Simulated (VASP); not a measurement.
# What goes wrong when SnS2 is relaxed with a bad input, part 2 of 2

Some relaxations of SnS2 get a fault in the input on purpose. Which of them show, and how? The starting structure is a cell with measured lattice constants from the literature and the atomic positions of a computed structure of the Materials Project. The first relaxation on each setting starts from this cell expanded by 3 % in volume.

VASP 6.6.1.

Results so far: reference 23.33 Å³ an atom; an ionic step far too long 23.26 Å³ an atom; too few electronic steps 23.44 Å³ an atom.

### 5. Relaxation with a cutoff far too low

Level of this step: PBEsol; plane waves and PAW (Sn_d, S) (VASP).

A slip made on purpose: a cutoff far too low. Against step 2 the input has PREC = Normal and ENCUT = 140 (also changed: NELM).

File INCAR:

```
SYSTEM = SnS2
PREC = Normal
ENCUT = 140
EDIFF = 1E-06
NELM = 60
ISMEAR = 0
SIGMA = 0.03
LREAL = .FALSE.
ALGO = Normal
GGA = PS
NBANDS = 19
LORBIT = 11
LWAVE = .FALSE.
LCHARG = .FALSE.
KPAR = 4
IBRION = 2
NSW = 50
ISIF = 3
EDIFFG = -0.006
```

File POSCAR:

```
SnS2
1.0
    3.6816973044      0.0000000000      0.0000000000
   -1.8408486522      3.1884433946      0.0000000000
    0.0000000000      0.0000000000      5.9517542901
Sn S
1 2
Direct
    0.0000000000      0.0000000000      0.0000000000
    0.6666666667      0.3333333333      0.7653465300
    0.3333333333      0.6666666667      0.2346534700
```

File KPOINTS:

```
Automatic mesh
0
Gamma
8 8 4
0 0 0
```

The projector-augmented-wave data sets are Sn_d and S (PBE family, release 64).

Command:

```
mpirun -np 4 vasp_std
```

The log of the run:

```text
[... set-up lines as in an earlier step ...]
 entering main loop
       N       E                     dE             d eps       ncg     rms          rms(c)
DAV:   1     0.835663223562E+02    0.83566E+02   -0.71244E+03  1499   0.511E+02
DAV:   2    -0.522463243699E+01   -0.88791E+02   -0.86725E+02  1570   0.174E+02
DAV:   3    -0.845042989749E+01   -0.32258E+01   -0.32169E+01  1585   0.345E+01
DAV:   4    -0.847037868400E+01   -0.19949E-01   -0.19942E-01  1555   0.279E+00
[...]
DAV:  10    -0.714094617029E+01    0.31676E-03   -0.12736E-03  1478   0.232E-01    0.146E-01
DAV:  11    -0.714094060531E+01    0.55650E-05   -0.15866E-04  1647   0.106E-01    0.431E-02
DAV:  12    -0.714093966819E+01    0.93712E-06   -0.94664E-06  1520   0.226E-02
   1 F= -.71409397E+01 E0= -.71409397E+01  d E =-.714094E+01
[...]
-----------------------------------------------------------------------------
|                                                                             |
|     EEEEEEE  RRRRRR   RRRRRR   OOOOOOO  RRRRRR      ###     ###     ###     |
[...]
|     E        R   R    R   R    O     O  R   R                               |
|     E        R    R   R    R   O     O  R    R      ###     ###     ###     |
|     EEEEEEE  R     R  R     R  OOOOOOO  R     R     ###     ###     ###     |
|                                                                             |
|     Orbital orthonormalization failed in the inversion of matrix            |
|     LAPACK: Routine ZPOTRF failed! kpoint: 1 spin: 1                        |
|                                                                             |
|     Possible solutions for this issue are:                                  |
|     - Please check whether the atoms are too close to each other.           |
|     - Decreasing POTIM might help during relaxations or MDs.                |
|     - Deleting CHGCAR or WAVECAR if incompatible with the structure.        |
|     - Try calculating without symmetrizing (ISYM = 0 or ISYM = -1).         |
|     - As last resort: using a different PAW for some of the atoms.          |
|                                                                             |
|       ---->  I REFUSE TO CONTINUE WITH THIS SICK JOB ... BYE!!! <----       |
|                                                                             |
 -----------------------------------------------------------------------------

1
1
1
1
```

Wall time 5.4 s (4 MPI ranks of AMD EPYC 9R45, shared host).

VASP stopped with this message: “Orbital orthonormalization failed in the inversion of matrix LAPACK: Routine ZPOTRF failed! kpoint: 1 spin: 1”.

### 6. Relaxation with one electron too many

A slip made on purpose: one electron too many. Against step 2 the input has NELECT = 27 (also changed: NELM).

INCAR, as its differences from that of step 5:

```diff
@@ -1,4 +1,4 @@
 SYSTEM = SnS2
-PREC = Normal
-ENCUT = 140
+PREC = Accurate
+ENCUT = 450
 EDIFF = 1E-06
@@ -19 +19,2 @@
 EDIFFG = -0.006
+NELECT = 27
```

POSCAR is that of step 5.

KPOINTS is that of step 5.

Command:

```
mpirun -np 4 vasp_std
```

The log of the run:

```text
[... set-up lines as in an earlier step ...]
 entering main loop
       N       E                     dE             d eps       ncg     rms          rms(c)
DAV:   1     0.211966752082E+03    0.21197E+03   -0.11920E+04  1372   0.149E+03
DAV:   2     0.147018525893E+02   -0.19726E+03   -0.19028E+03  1457   0.383E+02
DAV:   3    -0.764000888513E+01   -0.22342E+02   -0.21898E+02  1599   0.119E+02
DAV:   4    -0.846798292682E+01   -0.82797E+00   -0.81959E+00  1668   0.239E+01
DAV:   5    -0.849068130252E+01   -0.22698E-01   -0.22690E-01  1903   0.394E+00BRMIX: very serious problems
 the old and the new charge density differ
 old charge density:    26.00000 new   27.00000
BRMIX: very serious problems
BRMIX: very serious problems
 the old and the new charge density differ
 old charge density:    26.00000 new   27.00000
 the old and the new charge density differ
 old charge density:    26.00000 new   27.00000
BRMIX: very serious problems
 the old and the new charge density differ
 old charge density:    26.00000 new   27.00000
    0.992E+00
[...]
DAV:  13    -0.783002615385E+01   -0.21815E-05   -0.32038E-06  1266   0.944E-03    0.401E-03
DAV:  14    -0.783002617599E+01   -0.22148E-07   -0.81821E-08   978   0.283E-03
   1 F= -.78300262E+01 E0= -.78293051E+01  d E =-.783003E+01
[... from here on, the cycles between the ionic steps are left out ...]
   2 F= -.10584800E+02 E0= -.10583728E+02  d E =-.275477E+01
   4 F= -.10780916E+02 E0= -.10780134E+02  d E =-.295089E+01
   7 F= -.11518164E+02 E0= -.11517074E+02  d E =-.736156E+00
  10 F= -.12419608E+02 E0= -.12417412E+02  d E =-.163760E+01
  13 F= -.12460004E+02 E0= -.12458086E+02  d E =-.403960E-01
  16 F= -.12489152E+02 E0= -.12487690E+02  d E =-.122586E-01
  19 F= -.12503912E+02 E0= -.12501220E+02  d E =-.143411E-01
  22 F= -.12504766E+02 E0= -.12501934E+02  d E =-.617424E-03
  25 F= -.12505373E+02 E0= -.12503217E+02  d E =-.581561E-03
  28 F= -.12505549E+02 E0= -.12503729E+02  d E =-.109370E-03
  31 F= -.12505687E+02 E0= -.12504166E+02  d E =-.248096E-03
  34 F= -.12505738E+02 E0= -.12504119E+02  d E =-.507771E-04
  37 F= -.12505737E+02 E0= -.12504128E+02  d E =-.498550E-04
  39 F= -.12505741E+02 E0= -.12504128E+02  d E =-.309565E-05
  40 F= -.12505748E+02 E0= -.12504138E+02  d E =-.988620E-05
[...]
reached required accuracy - stopping structural energy minimisation
```

Wall time 2.9 min (4 MPI ranks); peak memory 0.79 GiB; 12 min of CPU time.

OUTCAR, selected parts (step 6):

```text
  Total        0.0071450      0.0071450      0.0009888      0.0000000     -0.0000000     -0.0000000
  in kB        0.0773448      0.0773448      0.0107038      0.0000000     -0.0000000     -0.0000000
  external PRESSURE =       0.0551311 kB  Pullay stress =       0.0000000 kB

 POSITION                                       TOTAL-FORCE (eV/Angst)
 -----------------------------------------------------------------------------------
      0.00000      0.00000      0.00000         0.000000      0.000000     -0.000000
      2.13207      1.23095      8.01453        -0.000000      0.000000     -0.005102
     -0.00000      2.46190      1.38457         0.000000     -0.000000      0.005102
 -----------------------------------------------------------------------------------
    total drift:                               -0.000000      0.000000      0.000000

  FREE ENERGIE OF THE ION-ELECTRON SYSTEM (eV)
  ---------------------------------------------------
  free  energy   TOTEN  =       -12.5057477198 eV

  energy  without entropy=      -12.5025281936  energy(sigma->0) =      -12.50413796

[... 2 parts as in an earlier step ...]

[... 2 further parts left out ...]
[key lines of the parts left out:]
E-fermi :   0.7496
```

With one electron too many the cell ends at 49.335 Å³ an atom, +111.43 % from the reference, a by +16.9 %, b by +16.9 % and c by +54.8 %.

### 7. Comparison

```
                       run            ended  volume (Å³/atom)  change (%)  bulk modulus (GPa)  pressure left (GPa)  core minutes
                 reference        converged            23.334           -                 9.5                  0.0          5.47
an ionic step far too long        converged            23.259       -0.32                   -                  0.0           3.0
  too few electronic steps        converged            23.439        0.45                   -                -0.01          4.13
      a cutoff far too low  stopped by VASP                 -           -                   -                    -          0.36
     one electron too many        converged            49.335      111.43                   -                 0.01          11.6
```

Core minutes are wall time times ranks, summed over the relaxations behind a row (those for a bulk modulus apart), on shared hosts.

### 8. Results

```json
{"volume of the reference": "23.33 Å³/atom", "volume against the reference, an ionic step far too long": "-0.32 %", "volume against the reference, too few electronic steps": "+0.45 %", "volume against the reference, one electron too many": "+111.43 %", "run with a cutoff far too low": "stopped by VASP"}
```

**Reading.** VASP stopped by itself in the run with a cutoff far too low. Finished, but with signs in the output that stand out against the reference: an ionic step far too long, with the volume changed by -0.3 % (signs: an energy that rises by up to 0.3 eV an atom on the way); too few electronic steps, with the volume changed by +0.4 % (signs: warnings that the electronic loop ran out of cycles, -10.7 GPa at the first ionic step (reference: 2.3 GPa) and an energy that rises by up to 0.6 eV an atom on the way); one electron too many, with the volume changed by +111.4 %, a by +16.9 %, b by +16.9 % and c by +54.8 % (signs: a warning on the charge density and 33.8 GPa at the first ionic step (reference: 2.3 GPa)). Further runs on this material are not shown.

[Lines on the potential files, build, host, timing and source positions are cut from VASP's logs without a mark.]

[Logs are printed without paths, hosts, clocks, repeated set-up lines and the standing remarks that a program may print on its own settings, such as how far it seeks lower states.]

[Hosts, paths, dates, database ids (printed as entryN), source tags and the programs' standing remarks are cut or masked in the printed files.]
